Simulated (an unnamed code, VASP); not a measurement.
# TiSeS: VASP beside the unnamed code

One calculation is typed for both programs; each brings its own data sets. How far apart do they land? Of the first pair: The structure shown is the start of the unnamed-code relaxation below; VASP solves that cell, so the two are compared at the walk's first step.

Method: plane waves, with VASP 6.6.1 beside it; PBE, in the unnamed code.

## Step 1: Starting point

The cell holds 3 atoms: 1 Se, 1 Ti and 1 S. Its edges and angles: a = 3.955 Å, b = 3.955 Å, c = 30.186 Å, α = 90.0°, β = 90.0°, γ = 120.0°. Vacuum lies along c. The height across the vacuum is the one that the program set for its solve, not the one typed.

Structure file:

```cif
data_structure
_symmetry_space_group_name_H-M 'P 1'
_symmetry_Int_Tables_number 1
_cell_length_a 3.9554
_cell_length_b 3.9554
_cell_length_c 30.1856
_cell_angle_alpha 90.000
_cell_angle_beta 90.000
_cell_angle_gamma 120.000
_cell_volume 409.00
loop_
_atom_site_label
_atom_site_type_symbol
_atom_site_fract_x
_atom_site_fract_y
_atom_site_fract_z
_atom_site_occupancy
Se1 Se 0.00000 0.00000 0.36819 1
Ti2 Ti 0.33333 0.66667 0.31276 1
S3 S 0.66667 0.33333 0.26242 1
```

## Step 2: unnamed code: relaxation, PBE

The unnamed code runs on its default PAW (the set named soft_2) files.

The two programs are compared at the cell with which this relaxation starts, whose forces are those of its first step.

input.yaml

```yaml
crystal:
  lattice:
    - [3.955444, 0.0, 0.0]
    - [-1.97772201, 3.42551499, 0.0]
    - [0.0, 0.0, 19.0352208]
  atoms:
    - { symbol: Se, position: [0.0, 0.0, 0.58386608] }
    - { symbol: Ti, position: [0.33333333, 0.66666667, 0.49596663] }
    - { symbol: S, position: [0.66666667, 0.33333333, 0.41613392] }
  periodic: [true, true, false]
kpoints:
  mp_grid: { grid: [8, 8, 1] }
scf:
  occupations: { method: fermi_dirac, width: 0.05 }
hamiltonian:
  xc: pbe
  pseudopotentials: { kind: paw }
output:
  forces: true
  stress: true
relax:
  f_tol: 0.02
  max_steps: 50
  cell: {}
```

Started as:

```sh
$ dft run input.yaml --threads 4 --pin off --max-ram 8192MiB --backend cpu --events-out ev --progress --plain --runs-dir out
```

Numbers of over 12 decimals in the logs are rounded to 6 here.

The log of the run:

```text
Warning: crystal.periodic: the lattice vector that does not repeat stood 0.000° off the slab's normal, 19.035 Å along it as the deck builds it. The run solves the slab on a vector along the normal, 30.186 Å long, with every atom where it was (on the deck's vector they left 15.84 Å outside them, and the widest stretch free of ions among them is 1.67 Å). A fractional position that the run reports is one of the run's ce [...]
crystal.periodic: the lattice vector that does not repeat stood 0.000° off the slab's normal, 19.035 Å along it as the deck builds it. The run solves the slab on a vector along the normal, 30.186 Å long, with every atom where it was (on the deck's vector they left 15.84 Å outside them, and the widest stretch free of ions among them is 1.67 Å). A fractional position that the run reports is one of the run's cell, which [...]
Engine: dft, x86_64-unknown-linux-gnu
Pseudopotentials: kind: paw
Pseudopotential: Se, paw, valence charge 16, recommended cutoff 420 eV (normal), Se.paw
Pseudopotential: Ti, paw, valence charge 12, recommended cutoff 420 eV (normal), Ti.paw
Pseudopotential: S, paw, valence charge 6, recommended cutoff 420 eV (normal), S.paw
Functional definition: PBE
  parameter kappa = 0.804
  parameter beta = 0.066725
  exchange = pbe_x(kappa = kappa, mu = beta*pi^2/3)
  correlation = pbe_c(beta = beta)
Crystal: 3 atoms, lattice volume = 408.998 Å³
Basis set: ecut = 420 eV, 8105 PW (Γ), exchange–correlation on 54×54×432 points (8 copies of the dense FFT grid, shifted against one another)
Bands: 21, of which v1, the nominal top of the filled ones, is band 17 counted from 1 (16 counted from 0)
Symmetry: 6 space group operations
Space group: P3m1 (ITA 156), of the structure as read, at distance tolerance 7.4e-5 Å
k-points: 10 of 64 (time reversal used)
Non-local potential: Se, projectors of the file, l = 0: 2, l = 1: 2, l = 2: 3, l = 3: 1
Non-local potential: Ti, projectors of the file, l = 0: 3, l = 1: 2, l = 2: 3, l = 3: 1
Non-local potential: S, projectors of the file, l = 0: 2, l = 1: 2, l = 2: 2
PAW form: soft (Blöchl's): semilocal exchange-correlation on the pseudo side does not see the compensation charge
PAW one-centre angular grid: Se, 590 points (default); XC on 64 Gauss nodes
PAW one-centre angular grid: Ti, 590 points (default); XC on 64 Gauss nodes
PAW one-centre angular grid: S, 110 points (default); XC on 64 Gauss nodes
Initial density: superposition of atomic densities (neutral atoms: chi_scale 0, normalization atom), corrected by the library's trained network
Initial wavefunctions: pseudopotential atomic-orbital guess
Functional: x = pbe(κ = 0.804, μ = 0.219515), c = pbe(β = 0.066725)
SCF iter   1: F=—  HF=-8872.933642 eV  |F-HF|=—  |Δ(HF+E_count)|=         —  Δρ=2.24e-3  dr2=9.39e-2  ethr=1.77e-3  ⟨swp⟩=10.3  Hψ=1276  notcnv=0
[...]
SCF iter   3: F=—  HF=-8874.459371 eV  |F-HF|=—  |Δ(HF+E_count)|=   2.51e-2  Δρ=1.49e-3  dr2=4.22e-2  ethr=3.46e-4  ⟨swp⟩=3.8  Hψ=404  notcnv=0  defer=1
SCF iter   4: F=—  HF=-8874.456482 eV  |F-HF|=—  |Δ(HF+E_count)|=   2.89e-3  Δρ=5.40e-4  dr2=1.33e-3  ethr=1.24e-4  ⟨swp⟩=2.7  Hψ=313  notcnv=0
SCF iter   5: F=—  HF=-8874.456574 eV  |F-HF|=—  |Δ(HF+E_count)|=   9.21e-5  Δρ=1.03e-4  dr2=2.50e-5  ethr=3.90e-6  ⟨swp⟩=2.4  Hψ=331  notcnv=0
SCF iter   6: F=—  HF=-8874.456649 eV  |F-HF|=—  |Δ(HF+E_count)|=   7.56e-5  Δρ=3.30e-5  dr2=2.60e-6  ethr=7.36e-8  ⟨swp⟩=3.5  Hψ=447  notcnv=0
SCF iter   7: F=—  HF=-8874.456655 eV  |F-HF|=—  |Δ(HF+E_count)|=   5.62e-6  Δρ=1.00e-5  dr2=4.00e-7  ethr=7.65e-9  ⟨swp⟩=3.4  Hψ=404  notcnv=0
SCF iter   8: F=-8874.456656 eV  HF=-8874.456656 eV  |F-HF|=1.65e-7  |Δ(HF+E_count)|=   7.58e-7  Δρ=2.94e-6  dr2=2.15e-8  ethr=8.82e-10  ⟨swp⟩=6.6  Hψ=883  notcnv=0
SCF 5 converged in 8 iterations: F = -8874.456656 eV  dr2 = 2.15e-8
relax step   5: F+E_penalty+E_count = -8874.45665601 eV  Δ(F+E_penalty+E_count) = -5.522e-2 eV  max|allowed force component| = 3.478e-1 eV/Å  Δτ_max = 0.1326 Å  P = +0.313 N/m  Ω = 308.939 Å³  energy of the carried Pulay correction = +7.618e-4 eV  fix = [c, alpha, beta]  reactions: c +0.000 N/m  (8 SCF iters, dr2 threshold 3.00e-7 eV, accepted)
[...]
relax step   6: F+E_penalty+E_count = -8874.46955066 eV  Δ(F+E_penalty+E_count) = -1.289e-2 eV  max|allowed force component| = 4.851e-2 eV/Å  Δτ_max = 0.0490 Å  P = -0.113 N/m  Ω = 316.421 Å³  energy of the carried Pulay correction = +6.975e-4 eV  fix = [c, alpha, beta]  reactions: c -0.000 N/m  (7 SCF iters, dr2 threshold 3.00e-7 eV, accepted)
[...]
relax step   7: F+E_penalty+E_count = -8874.46998526 eV  Δ(F+E_penalty+E_count) = -4.346e-4 eV  max|allowed force component| = 1.383e-3 eV/Å  Δτ_max = 0.0067 Å  P = -0.017 N/m  Ω = 315.168 Å³  energy of the carried Pulay correction = +7.082e-4 eV  fix = [c, alpha, beta]  reactions: c -0.000 N/m  (5 SCF iters, dr2 threshold 1.47e-7 eV, accepted)
[...]
relax step   8: F+E_penalty+E_count = -8874.46868233 eV  Δ(F+E_penalty+E_count) = +1.303e-3 eV  max|allowed force component| = 1.720e-3 eV/Å  Δτ_max = 0.0000 Å  P = -0.014 N/m  Ω = 315.168 Å³  fix = [c, alpha, beta]  reactions: c -0.000 N/m  stress off target by 1.37e-2 N/m on what of the cell is left free  SCF on the basis re-selected at this cell (its energy is not comparable with the rows above)  (8 SCF iters)
basis re-selected at this cell: Δ(F+E_penalty+E_count) = +1.303e-3 eV, ΔP = +0.003 N/m vs the last step (what re-selecting the basis moved, of the pressure what is left beyond the Pulay correction that the steps carried, after the strain that the cell walked since its last selection, with what the two solves' SCF thresholds leave and, on support functions, any second-order correction that the steps lacked; it is no measure of the basis error at this ecutwfc). The dense FFT grid was sized anew with the basis: this SCF ran on 24×24×216 points, the steps before it on 27×27×216, so part of this shift can come from that change (see relax.cell in the input reference). [rest of the remark cut]
SCF converged after 8 iterations
Free energy (F): -8874.468682 eV
Harris-Foulkes:  -8874.468682 eV  (|F-HF|=1.56e-10)
Internal energy: -8874.461796 eV  (E = F + TS)
E sigma→0 (E₀):  -8874.465239 eV
Entropy (-TS):   -0.006886 eV (-2.295 meV/atom)
Fermi energy:    -5.447970 eV
--- Per-component energies (eV) ---
  E_band       = -1059.750763
  E_kinetic    = 496.624777
  E_local      = -64867.794798  (includes V_loc(G=0)·N_el)
  E_nonlocal   = -561.109720
  E_hartree    = 32067.760482
  E_xc         = -299.303536
  E_vxc        = -308.171317  (∫ρ·V_xc dr)
  E_paw        = -3557.938848  (= ΣΔE_a)
  E_vpaw       = 45.179863  (= ΣTr[D̂ρ^β])
  E_aug_tail   = -0.000482  (compensation charges beyond the density's cutoff)
  E_ewald      = 27847.300330
  E_smearing   = -0.006886  (= −TS)
  E_closure    = 0.000000  (closes the sum)
  Σ components = -8874.468682   (vs F -8874.468682, Δ=0.00e0)
--- Forces (eV/Å), atoms counted from 1 ---
  atom   1  Se    -0.00000000    -0.00000000     0.00138207
  atom   2  Ti    -0.00000000     0.00000000     0.00033798
  atom   3  S      0.00000000     0.00000000    -0.00171987
  max |Σ_I F_I| component: 1.80e-7 eV/Å
--- 2D stress c σ (N/m, compression-positive) ---
       -0.013672      -0.000000      -0.000000
        0.000000      -0.013672      -0.000000
       -0.000000      -0.000000      -0.000000
  P = ½ c Tr σ = -0.0137 N/m
--- Relaxed structure (7 steps of the walk, 7 accepted, 1 SCFs on fresh bases) ---
  F+E_penalty+E_count = -8874.46868233 eV   max|allowed force component| = 1.720e-3 eV/Å   (the final SCF, on the basis selected at the relaxed cell)
  cell:  # Å, volume = 315.1682 Å³
    - [3.472208, 5.06815436329435e-9, 0]
    - [-1.736104, 3.007020, 0]
    - [0, 0, 30.185637]
  atoms:
    - { symbol: Se, position: [-1.3171711532813482e-18, -1.7992892574066443e-18, 0.365232] }
    - { symbol: Ti, position: [0.333333, 0.666667, 0.311268] }
    - { symbol: S, position: [0.666667, 0.333333, 0.266864] }
```

Elapsed: 28 s, on 4 threads of Intel Xeon Platinum 8488C (Sapphire Rapids), shared host; peak memory 0.76 GiB.

## Step 3: VASP: single point, PBE, start cell, pair 1

The same cell, functional, mesh and smearing now go to VASP, with its own data sets.

Lines of VASP's logs that name or quote its potential files are left out.

INCAR

```
SYSTEM = TiSeS
PREC = Accurate
ENCUT = 400
EDIFF = 1E-06
NELM = 120
ISMEAR = -1
SIGMA = 0.05
LREAL = .FALSE.
ALGO = Normal
GGA = PE
NBANDS = 18
LASPH = .TRUE.
LORBIT = 11
LWAVE = .FALSE.
LCHARG = .FALSE.
ISIF = 2
LDIPOL = .TRUE.
IDIPOL = 3
DIPOL = 0.5 0.5 0.314
LVHAR = .TRUE.
GGA_COMPAT = .FALSE.
NELMDL = -8
```

POSCAR

```
TiSeS
1.0
    3.9554440000      0.0000000000      0.0000000000
   -1.9777220000      3.4255150000      0.0000000000
    0.0000000000      0.0000000000     30.1856370000
Se Ti S
1 1 1
Direct
    0.0000000000      0.0000000000      0.3681890165
    0.3333333820      0.6666667640      0.3127591444
    0.6666666180      0.3333332360      0.2624162280
```

KPOINTS

```
Automatic mesh
0
Gamma
8 8 1
0 0 0
```

PAW data sets: Se, Ti_sv and S (PBE family, release 64).

Started as:

```sh
$ mpirun -np 1 vasp_std
```

The log of the run:

```text
[banner, memory and clock lines left out]
running    1 mpi-ranks, on    1 nodes
 distrk:  each k-point on    1 cores,    1 groups
 distr:  one band on    1 cores,    1 groups

 POSCAR found type information on POSCAR SeTiS
 POSCAR found :  3 types and       3 ions
 LDA part: xc-table for (Slater+PW92), standard interpolation
 POSCAR, INCAR and KPOINTS ok, starting setup
 FFT: planning ... GRIDC
 FFT: planning ... GRID_SOFT
 FFT: planning ... GRID
 WAVECAR not read
 entering main loop
       N       E                     dE             d eps       ncg     rms          rms(c)
DAV:   1     0.147350884654E+03    0.14735E+03   -0.92205E+03   448   0.795E+02
DAV:   2     0.358364808465E+01   -0.14377E+03   -0.14028E+03   476   0.213E+02
DAV:   3    -0.220374095316E+02   -0.25621E+02   -0.25563E+02   628   0.797E+01
DAV:   4    -0.230522955375E+02   -0.10149E+01   -0.10131E+01   518   0.161E+01
DAV:   5    -0.231500151481E+02   -0.97720E-01   -0.97691E-01   584   0.355E+00
DAV:   6    -0.231508470796E+02   -0.83193E-03   -0.83131E-03   520   0.477E-01
DAV:   7    -0.231508780879E+02   -0.31008E-04   -0.31004E-04   616   0.726E-02
DAV:   8    -0.231508783870E+02   -0.29909E-06   -0.29913E-06   512   0.821E-03    0.123E+01
DAV:   9    -0.223773518969E+02    0.77353E+00   -0.75210E+01   446   0.442E+01    0.273E+01
DAV:  10    -0.193879296336E+02    0.29894E+01   -0.12447E+02   490   0.532E+01    0.843E+00
DAV:  11    -0.186201084811E+02    0.76782E+00   -0.21879E+00   400   0.851E+00    0.657E+00
DAV:  12    -0.175801513843E+02    0.10400E+01   -0.46153E+00   460   0.136E+01    0.200E+00
DAV:  13    -0.177813425736E+02   -0.20119E+00   -0.18736E+00   452   0.836E+00    0.323E+00
DAV:  14    -0.175761441557E+02    0.20520E+00   -0.12957E+00   434   0.704E+00    0.892E-01
[...]
DAV:  24    -0.175696123623E+02   -0.19659E-04   -0.71315E-06   424   0.150E-02    0.131E-02
DAV:  25    -0.175696274721E+02   -0.15110E-04   -0.21066E-06   312   0.887E-03    0.792E-03
DAV:  26    -0.175696329508E+02   -0.54787E-05   -0.21075E-06   312   0.728E-03    0.323E-03
DAV:  27    -0.175696360752E+02   -0.31243E-05   -0.64995E-07   240   0.445E-03    0.848E-04
DAV:  28    -0.175696379522E+02   -0.18771E-05   -0.20414E-07   264   0.208E-03    0.112E-03
DAV:  29    -0.175696391330E+02   -0.11808E-05   -0.77655E-08   240   0.174E-03    0.505E-04
DAV:  30    -0.175696405818E+02   -0.14488E-05   -0.39615E-08   240   0.732E-04    0.669E-04
DAV:  31    -0.175696408954E+02   -0.31365E-06   -0.84043E-09   240   0.391E-04
   1 F= -.17569641E+02 E0= -.17567954E+02  d E =-.337338E-02
```

(Continued in part 2 of 2.)

[Lines on the potential files, build, host, timing and source positions are cut from VASP's logs without a mark.]

[Logs are printed without paths, hosts, clocks, repeated set-up lines and the standing remarks that a program may print on its own settings, such as how far it seeks lower states.]

[Hosts, paths, dates, database ids (printed as entryN), source tags and the programs' standing remarks are cut or masked in the printed files.]

[VASP runs that did not converge can be left out without a line of their own.]
